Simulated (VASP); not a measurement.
# VRu: which input changes matter, part 3 of 3

Which changes to a sound input spoil a run on VRu, which are harmless, and which give a warning? All runs use PBEsol. The start is a cell from a database of measured crystal structures.

VASP 6.6.1; PBEsol, spin-polarised from a ferromagnetic start; plane waves and PAW (V_sv, Ru_pv).

Still holding for the runs below: The k-mesh is coarse for a metal.

So far. Step 5 (Total energy, forces and stress (PBEsol), changed input): The run ends at a pressure of -5.68 GPa. Step 6 (Relaxing cell and atoms (PBEsol), changed input): It ends with forces that vanish by symmetry and a pressure of -0.10 GPa.

### Step 7. Full relaxation (PBEsol), changed input

This run is made with a changed input; what comes of it follows.

Input file INCAR:

```
SYSTEM = VRu
PREC = Accurate
ENCUT = 400
EDIFF = 1E-06
NELM = 96
ISMEAR = 1
SIGMA = 1
LREAL = .FALSE.
ALGO = Normal
GGA = PS
NBANDS = 22
ISPIN = 2
MAGMOM = 2 1
LASPH = .TRUE.
LMAXMIX = 4
LORBIT = 11
LWAVE = .FALSE.
LCHARG = .FALSE.
KPAR = 2
IBRION = 2
NSW = 30
ISIF = 3
EDIFFG = -0.01
```

Input file POSCAR:

```
VRu
1.0
    2.9900000000      0.0000000000      0.0000000000
    0.0000000000      2.9900000000      0.0000000000
    0.0000000000      0.0000000000      2.9900000000
V Ru
1 1
Direct
    0.5000000000      0.5000000000      0.5000000000
    0.0000000000      0.0000000000      0.0000000000
```

Input file KPOINTS:

```
Automatic mesh
0
Gamma
9 9 9
0 0 0
```

Potentials, in the order of the species: V_sv and Ru_pv (PBE family, release 64).

On the command line:

```console
mpirun -np 2 vasp_std
```

What it wrote:

```text
[... set-up lines as in an earlier step ...]
 entering main loop
       N       E                     dE             d eps       ncg     rms          rms(c)
DAV:   1     0.257875053719E+03    0.25788E+03   -0.13872E+04  3104   0.114E+03
DAV:   2    -0.163478612598E+02   -0.27422E+03   -0.26540E+03  3194   0.397E+02
DAV:   3    -0.224582171795E+02   -0.61104E+01   -0.60740E+01  3680   0.687E+01
DAV:   4    -0.225020259016E+02   -0.43809E-01   -0.43730E-01  3464   0.604E+00
DAV:   5    -0.225026992927E+02   -0.67339E-03   -0.67330E-03  3582   0.643E-01    0.253E+01
DAV:   6    -0.232347633726E+02   -0.73206E+00   -0.25554E+01  3206   0.379E+01    0.198E+01
DAV:   7    -0.209739196972E+02    0.22608E+01   -0.33747E+01  3296   0.427E+01    0.899E+00
DAV:   8    -0.202755850213E+02    0.69833E+00   -0.18950E+00  3158   0.100E+01    0.280E+00
DAV:   9    -0.202572490391E+02    0.18336E-01   -0.61521E-02  3386   0.183E+00    0.127E+00
DAV:  10    -0.202507545522E+02    0.64945E-02   -0.73058E-03  3374   0.571E-01    0.733E-01
DAV:  11    -0.202497368813E+02    0.10177E-02   -0.20887E-03  3212   0.457E-01    0.163E-01
DAV:  12    -0.202497124138E+02    0.24468E-04   -0.37005E-04  3356   0.147E-01    0.535E-02
DAV:  13    -0.202497204463E+02   -0.80325E-05   -0.30201E-05  3422   0.391E-02    0.226E-02
DAV:  14    -0.202497233910E+02   -0.29447E-05   -0.12532E-05  3184   0.195E-02    0.831E-03
DAV:  15    -0.202497235713E+02   -0.18025E-06   -0.97825E-07  1630   0.552E-03
   1 F= -.20249724E+02 E0= -.20243749E+02  d E =-.202497E+02  mag=     0.0013
 curvature:   0.00 expect dE= 0.000E+00 dE for cont linesearch  0.000E+00
 trial: gam= 0.00000 g(F)=  0.000E+00 g(S)=  0.686E-01 ort = 0.000E+00 (trialstep = 0.100E+01)
 search vector abs. value=  0.686E-01
 bond charge predicted
       N       E                     dE             d eps       ncg     rms          rms(c)
DAV:   1    -0.224276078614E+02   -0.21779E+01   -0.40783E+01  3104   0.723E+01    0.176E+01
DAV:   2    -0.204316610708E+02    0.19959E+01   -0.75016E+00  3104   0.244E+01    0.527E+00
DAV:   3    -0.207503105860E+02   -0.31865E+00   -0.58459E+00  3224   0.162E+01    0.815E+00
DAV:   4    -0.202005988896E+02    0.54971E+00   -0.30586E+00  3212   0.120E+01    0.219E+00
DAV:   5    -0.202028234515E+02   -0.22246E-02   -0.62908E-02  3260   0.218E+00    0.744E-01
DAV:   6    -0.202010975074E+02    0.17259E-02   -0.81001E-03  3236   0.978E-01    0.966E-02
DAV:   7    -0.202011134319E+02   -0.15924E-04   -0.77868E-05  3488   0.682E-02    0.561E-02
DAV:   8    -0.202011097892E+02    0.36427E-05   -0.35416E-06  3350   0.157E-02    0.513E-03
DAV:   9    -0.202011088932E+02    0.89603E-06   -0.63890E-07  1762   0.686E-03
   2 F= -.20201109E+02 E0= -.20193164E+02  d E =0.486147E-01  mag=     0.0000
[...]
3 F= -.20260356E+02 E0= -.20253591E+02  d E =-.106323E-01  mag=    -0.0000
 curvature:  -0.14 expect dE=-0.106E-04 dE for cont linesearch -0.106E-04
 ZBRENT: interpolating
 opt :   0.3098  next Energy=   -20.260366 (dE=-0.106E-01)
 bond charge predicted
       N       E                     dE             d eps       ncg     rms          rms(c)
DAV:   1    -0.202605458501E+02   -0.18930E-03   -0.33583E-03  3080   0.670E-01    0.136E-01
DAV:   2    -0.202603821642E+02    0.16369E-03   -0.78392E-04  3080   0.231E-01    0.563E-02
DAV:   3    -0.202604171755E+02   -0.35011E-04   -0.70987E-04  3228   0.174E-01    0.809E-02
DAV:   4    -0.202603561981E+02    0.60977E-04   -0.28501E-04  3224   0.108E-01    0.133E-02
DAV:   5    -0.202603574709E+02   -0.12728E-05   -0.21866E-06  3056   0.109E-02    0.346E-03
DAV:   6    -0.202603575509E+02   -0.79966E-07   -0.23909E-07  1540   0.344E-03
   4 F= -.20260358E+02 E0= -.20253552E+02  d E =-.106340E-01  mag=     0.0000
 curvature:  -0.14 expect dE=-0.105E-05 dE for cont linesearch -0.105E-05
 trial: gam= 0.00000 g(F)=  0.482E-64 g(S)=  0.760E-05 ort =-0.722E-03 (trialstep = 0.862E+00)
 search vector abs. value=  0.760E-05
 reached required accuracy - stopping structural energy minimisation
```

The job ended after 27 s (2 MPI ranks of Intel Xeon 6975P-C (Granite Rapids), shared host; peak memory 0.27 GiB; 51 s of CPU time).

Parts of OUTCAR (step 7):

```text
   NELECT =      27.0000    total number of electrons

 E-fermi :  12.2329

 spin component 1
 k-point     1 :       0.0000    0.0000    0.0000
  band No.  band energies     occupation
    ...
      9       6.4330      1.00000
     10       6.4330      1.00000
     11      10.1963      1.00709
     12      10.1963      1.00709
     13      10.1963      1.00709
     14      13.0220      0.01280
     15      13.0220      0.01280
     16      14.6954     -0.00137
     17      14.6954     -0.00137
     18      14.6954     -0.00137
    ...

 k-point     2 :       0.1111    0.0000    0.0000
  band No.  band energies     occupation
    ...
      9       6.5654      1.00000
     10       6.6378      1.00000
     11      10.1611      1.00630
     12      10.1611      1.00630
     13      10.2941      1.00969
     14      12.7831      0.10361
     15      13.1090     -0.00703
     16      14.2598     -0.00732
     17      14.2598     -0.00732
     18      14.5492     -0.00253
    ...

  Total        0.0102505      0.0102505      0.0102505     -0.0000000     -0.0000000     -0.0000000
  in kB        0.6279902      0.6279902      0.6279902     -0.0000000     -0.0000000     -0.0000000
  external PRESSURE =       0.6279902 kB  Pullay stress =       0.0000000 kB

 POSITION                                       TOTAL-FORCE (eV/Angst)
 -----------------------------------------------------------------------------------
      1.48412      1.48412      1.48412         0.000000      0.000000      0.000000
      0.00000      0.00000      0.00000        -0.000000      0.000000      0.000000
 -----------------------------------------------------------------------------------
    total drift:                               -0.000000      0.000000      0.000000

  FREE ENERGIE OF THE ION-ELECTRON SYSTEM (eV)
  ---------------------------------------------------
  free  energy   TOTEN  =       -20.2603575509 eV

  energy  without entropy=      -20.2399406169  energy(sigma->0) =      -20.25355191

 magnetization (x)
# of ion       s       p       d       tot
------------------------------------------
    1        0.000   0.000   0.000   0.000
    2        0.000   0.000   0.000   0.000
--------------------------------------------------
tot          0.000   0.000   0.000   0.000

[... 8 parts as in an earlier step ...]

[... 10 further parts left out ...]
```

The run converged, but on settings that are not sound, so its numbers are not to be trusted.

The fault in the input: smearing far too wide (ISMEAR = 1 and SIGMA = 1.0). Lower SIGMA until the entropy term is about 1 meV an atom.

### Step 8. A single point (PBEsol), changed input, try 2

A single point gives energy, forces and stress at these settings. Some settings are moved from the usual, to see what they do.

Input file INCAR:

```
SYSTEM = VRu
PREC = Accurate
ENCUT = 400
EDIFF = 1E-06
NELM = 100
ISMEAR = -1
SIGMA = 0.05
LREAL = .FALSE.
ALGO = Normal
GGA = PS
NBANDS = 22
ISPIN = 2
MAGMOM = 2 1
LASPH = .TRUE.
LMAXMIX = 4
LORBIT = 11
LWAVE = .FALSE.
LCHARG = .FALSE.
KPAR = 2
ISIF = 2
ADDGRID = .TRUE.
```

POSCAR is that of step 7.

Input file KPOINTS:

```
Automatic mesh
0
Gamma
3 3 3
0 0 0
```

On the command line:

```console
mpirun -np 2 vasp_std
```

What it wrote:

```text
[... set-up lines as in an earlier step ...]
 entering main loop
       N       E                     dE             d eps       ncg     rms          rms(c)
DAV:   1     0.256697787894E+03    0.25670E+03   -0.13749E+04   352   0.114E+03
DAV:   2    -0.167029522991E+02   -0.27340E+03   -0.26432E+03   364   0.397E+02
DAV:   3    -0.228090441121E+02   -0.61061E+01   -0.60763E+01   436   0.694E+01
DAV:   4    -0.228495223361E+02   -0.40478E-01   -0.40409E-01   394   0.599E+00
DAV:   5    -0.228499881753E+02   -0.46584E-03   -0.46583E-03   394   0.601E-01    0.255E+01
DAV:   6    -0.234923496301E+02   -0.64236E+00   -0.25288E+01   352   0.379E+01    0.206E+01
DAV:   7    -0.213409388050E+02    0.21514E+01   -0.38925E+01   358   0.441E+01    0.912E+00
DAV:   8    -0.205621430656E+02    0.77880E+00   -0.18115E+00   352   0.972E+00    0.330E+00
DAV:   9    -0.204973350512E+02    0.64808E-01   -0.17017E-01   370   0.264E+00    0.120E+00
DAV:  10    -0.204895192840E+02    0.78158E-02   -0.37743E-02   358   0.112E+00    0.808E-01
DAV:  11    -0.204937327056E+02   -0.42134E-02   -0.17971E-02   370   0.801E-01    0.457E-01
DAV:  12    -0.204974883077E+02   -0.37556E-02   -0.64090E-03   370   0.389E-01    0.367E-01
DAV:  13    -0.204982684952E+02   -0.78019E-03   -0.25272E-02   382   0.728E-01    0.368E-01
DAV:  14    -0.204994348534E+02   -0.11664E-02   -0.40723E-03   352   0.412E-01    0.927E-02
DAV:  15    -0.204994294612E+02    0.53921E-05   -0.19981E-04   352   0.864E-02    0.279E-02
DAV:  16    -0.204994291640E+02    0.29720E-06   -0.66744E-06   300   0.155E-02
   1 F= -.20499429E+02 E0= -.20490327E+02  d E =-.182051E-01  mag=     0.5480
```

Wall time 8.4 s (2 MPI ranks); peak memory 0.31 GiB.

Parts of OUTCAR (step 8):

```text
   k-points           NKPTS =      4   k-points in BZ     NKDIM =      4   number of bands    NBANDS=     22

   NELECT =      27.0000    total number of electrons

 E-fermi :  11.7619

 spin component 1
 k-point     1 :       0.0000    0.0000    0.0000
  band No.  band energies     occupation
    ...
      9       6.2120      1.00000
     10       6.2120      1.00000
     11       9.7945      1.00000
     12       9.7945      1.00000
     13       9.7945      1.00000
     14      12.4156      0.00000
     15      12.4156      0.00000
     16      13.9656      0.00000
     17      13.9656      0.00000
     18      13.9656      0.00000
    ...

 k-point     2 :       0.3333    0.0000    0.0000
  band No.  band energies     occupation
    ...
     10       7.5437      1.00000
     11       9.7218      1.00000
     12       9.7218      1.00000
     13      10.6180      1.00000
     14      10.7180      1.00000
     15      11.8078      0.28529
     16      11.8078      0.28528
     17      12.8627      0.00000
     18      13.0559      0.00000
     19      16.1003      0.00000
    ...

  Total       -0.9507804     -0.9507804     -0.9507804      0.0000000      0.0000000     -0.0000000
  in kB      -56.9871874    -56.9871874    -56.9871874      0.0000000      0.0000000     -0.0000000
  external PRESSURE =     -56.9871874 kB  Pullay stress =       0.0000000 kB

  FREE ENERGIE OF THE ION-ELECTRON SYSTEM (eV)
  ---------------------------------------------------
  free  energy   TOTEN  =       -20.4994291640 eV

  energy  without entropy=      -20.4812240620  energy(sigma->0) =      -20.49032661

 magnetization (x)
# of ion       s       p       d       tot
------------------------------------------
    1        0.018   0.010   0.575   0.603
    2       -0.002   0.014  -0.133  -0.121
--------------------------------------------------
tot          0.016   0.023   0.443   0.482

[... 7 parts as in an earlier step ...]

[... 11 further parts left out ...]
```

The run converged; its settings lie outside those of the reference runs, so its numbers are set aside.

Against the sound run on this cell (reference run) the energy at zero smearing moves by -132.2 meV an atom and the pressure by -0.01 GPa.

Settings moved from the usual: k-mesh = 3×3×3 and ADDGRID = True.

The mesh holds 4 irreducible points against 35.

### Step 9. Full relaxation (PBEsol)

The start need not lie at this functional's minimum. ISIF = 3 frees volume, shape and positions, and EDIFFG sets the threshold on forces and stress at which the search stops.

Edit INCAR of step 8 so:

```diff
@@ -19,3 +19,5 @@
 KPAR = 2
-ISIF = 2
-ADDGRID = .TRUE.
+IBRION = 2
+NSW = 60
+ISIF = 3
+EDIFFG = -0.01
```

POSCAR is that of step 8.

Input file KPOINTS:

```
Automatic mesh
0
Gamma
9 9 9
0 0 0
```

On the command line:

```console
mpirun -np 2 vasp_std
```

What it wrote:

```text
[... set-up lines as in an earlier step ...]
 entering main loop
       N       E                     dE             d eps       ncg     rms          rms(c)
[... 24 cycles as in an earlier step ...]
   1 F= -.20239247E+02 E0= -.20225842E+02  d E =-.202392E+02  mag=     0.4177
 curvature:   0.00 expect dE= 0.000E+00 dE for cont linesearch  0.000E+00
 trial: gam= 0.00000 g(F)=  0.000E+00 g(S)=  0.651E-01 ort = 0.000E+00 (trialstep = 0.100E+01)
 search vector abs. value=  0.651E-01
 bond charge predicted
       N       E                     dE             d eps       ncg     rms          rms(c)
[... 18 cycles as in an earlier step ...]
   2 F= -.20196162E+02 E0= -.20182925E+02  d E =0.430853E-01  mag=     0.0025
[...]
3 F= -.20249321E+02 E0= -.20234994E+02  d E =-.100736E-01  mag=     0.0074
 curvature:  -0.15 expect dE=-0.137E-04 dE for cont linesearch -0.137E-04
 ZBRENT: interpolating
 opt :   0.3222  next Energy=   -20.249334 (dE=-0.101E-01)
 bond charge predicted
       N       E                     dE             d eps       ncg     rms          rms(c)
DAV:   1    -0.202495770043E+02   -0.25678E-03   -0.44801E-03  3080   0.771E-01    0.153E-01
DAV:   2    -0.202493587907E+02    0.21821E-03   -0.91015E-04  3080   0.258E-01    0.514E-02
DAV:   3    -0.202494003969E+02   -0.41606E-04   -0.70064E-04  3234   0.174E-01    0.810E-02
DAV:   4    -0.202493375787E+02    0.62818E-04   -0.31621E-04  3236   0.113E-01    0.153E-02
DAV:   5    -0.202493393435E+02   -0.17647E-05   -0.30517E-06  3116   0.127E-02    0.448E-03
DAV:   6    -0.202493395811E+02   -0.23762E-06   -0.43374E-07  1606   0.409E-03
   4 F= -.20249340E+02 E0= -.20235031E+02  d E =-.100926E-01  mag=     0.0112
 curvature:  -0.14 expect dE=-0.104E-05 dE for cont linesearch -0.104E-05
 trial: gam=-0.01061 g(F)=  0.187E-64 g(S)=  0.748E-05 ort = 0.698E-03 (trialstep = 0.864E+00)
 search vector abs. value=  0.960E-09
 reached required accuracy - stopping structural energy minimisation
```

Wall time 39 s (2 MPI ranks); peak memory 0.29 GiB; 74 s of CPU time.

From OUTCAR (step 9):

```text
   NELECT =      27.0000    total number of electrons

 E-fermi :  12.3808

 spin component 1
 k-point     1 :       0.0000    0.0000    0.0000
  band No.  band energies     occupation
    ...
      9       6.4233      1.00000
     10       6.4233      1.00000
     11      10.1853      1.00000
     12      10.1853      1.00000
     13      10.1853      1.00000
     14      13.0242      0.00000
     15      13.0242      0.00000
     16      14.6963      0.00000
     17      14.6963      0.00000
     18      14.6963      0.00000
    ...

 k-point     2 :       0.1111    0.0000    0.0000
  band No.  band energies     occupation
    ...
      9       6.5553      1.00000
     10       6.6282      1.00000
     11      10.1498      1.00000
     12      10.1498      1.00000
     13      10.2828      1.00000
     14      12.7856      0.00030
     15      13.1110      0.00000
     16      14.2616      0.00000
     17      14.2616      0.00000
     18      14.5504      0.00000
    ...

  Total       -0.0101681     -0.0101681     -0.0101681     -0.0000000     -0.0000000      0.0000000
  in kB       -0.6231242     -0.6231242     -0.6231242     -0.0000000     -0.0000000      0.0000000
  external PRESSURE =      -0.6231242 kB  Pullay stress =       0.0000000 kB

 POSITION                                       TOTAL-FORCE (eV/Angst)
 -----------------------------------------------------------------------------------
      1.48398      1.48398      1.48398         0.000000      0.000000      0.000000
      0.00000      0.00000      0.00000        -0.000000     -0.000000      0.000000
 -----------------------------------------------------------------------------------
    total drift:                               -0.000000      0.000000      0.000000

  FREE ENERGIE OF THE ION-ELECTRON SYSTEM (eV)
  ---------------------------------------------------
  free  energy   TOTEN  =       -20.2493395811 eV

  energy  without entropy=      -20.2207230443  energy(sigma->0) =      -20.23503131

[... 10 parts as in an earlier step ...]

[... 14 further parts left out ...]
```

CONTCAR:

```
VRu
   1.00000000000000
     2.9679660433681163    0.0000000000000000    0.0000000000000000
     0.0000000000000000    2.9679660433681163    0.0000000000000000
    -0.0000000000000000   -0.0000000000000000    2.9679660433681163
  V               Ru
     1     1
Direct
     0.5000000000000000    0.5000000000000000    0.5000000000000000
     0.0000000000000000    0.0000000000000000    0.0000000000000000
```

Step by step:

| step | energy less that of the first step (eV) | largest force (eV/Å) | pressure (GPa) | volume (Å³) |
| --- | --- | --- | --- | --- |
| 1 | 0.0000 | 0.0000 | -5.68 | 26.73 |
| 2 | 0.0431 | 0.0000 | 14.82 | 24.94 |
| 3 | -0.0101 | 0.0000 | -0.22 | 26.16 |
| 4 | -0.0101 | 0.0000 | -0.06 | 26.14 |

| conventional cell, symmetrised | before | after | change |
| --- | --- | --- | --- |
| a (Å) | 2.990 | 2.968 | -0.7 % |
| b (Å) | 2.990 | 2.968 | -0.7 % |
| c (Å) | 2.990 | 2.968 | -0.7 % |
| volume (Å³/atom) | 13.37 | 13.07 | -2.2 % |

The relaxed structure:

```
V Ru
1.0
     2.96797    0.00000    0.00000
     0.00000    2.96797    0.00000
     0.00000    0.00000    2.96797
V Ru
1 1
Direct
  0.50000 0.50000 0.50000
  0.00000 0.00000 0.00000
```

Numbers from this step:

| Quantity | Value |
| --- | --- |
| pressure | -0.06231 GPa |
| moment of the cell, from the last line of the log | 0.0112 μB |

It ends with forces that vanish by symmetry and a pressure of -0.06 GPa.

### Step 10. Side by side

```
                    changed           job      ended  energy (meV/atom)  pressure (GPa)  volume (%)
LASPH = False (the default)  single point  converged              +0.81           -0.02           -
                 ENCUT = 35  single point    refused                  -               -           -
                   ISYM = 1  single point  converged              +0.00           -0.00           -
                 IBRION = 1    relaxation  converged                  -               -        +0.0
    ISMEAR = 1, SIGMA = 1.0    relaxation  converged                  -               -        +0.0
  k = 3×3×3, ADDGRID = True  single point  converged            -132.24           -0.01           -
```

### Step 11. Outcome

| Property | Result |
| --- | --- |
| LASPH = False (the default) (single point) | converged, +0.81 meV/atom |
| ENCUT = 35 (single point) | refused |
| ISYM = 1 (single point) | converged, +0.00 meV/atom |
| IBRION = 1 (relaxation) | converged, volume +0.0 % |
| ISMEAR = 1, SIGMA = 1.0 (relaxation) | converged, volume +0.0 % |
| k = 3×3×3, ADDGRID = True (single point) | converged, -132.24 meV/atom |

What this shows: Changes that show themselves, by a stop, a warning or no convergence: ENCUT = 35. Changes that converge quietly and move the result by over 10 meV an atom or 1 % in volume: k = 3×3×3, ADDGRID = True. Changes with no effect beyond 1 meV an atom and 0.1 GPa here: ISYM = 1. Differences of single points are from the reference run, and of volumes from the sound relaxation. The k-sampling is coarse for a metal, so the Fermi level, moments, pressures and the shape of the cell carry errors. Only the typed magnetic starts were tried, so the magnetic ground state may differ and with it the other results.

[Lines on the potential files, build, host, timing and source positions are cut from VASP's logs without a mark.]

[Logs are printed without paths, hosts, clocks, repeated set-up lines and the standing remarks that a program may print on its own settings, such as how far it seeks lower states.]

[Hosts, paths, dates, database ids (printed as entryN), source tags and the programs' standing remarks are cut or masked in the printed files.]

[A measured line is paired with the nearest computed mode of its activity, which favours agreement.]

[In band tables of VASP the shares of atoms and orbitals are scaled to a sum of 1 inside the atoms' spheres.]
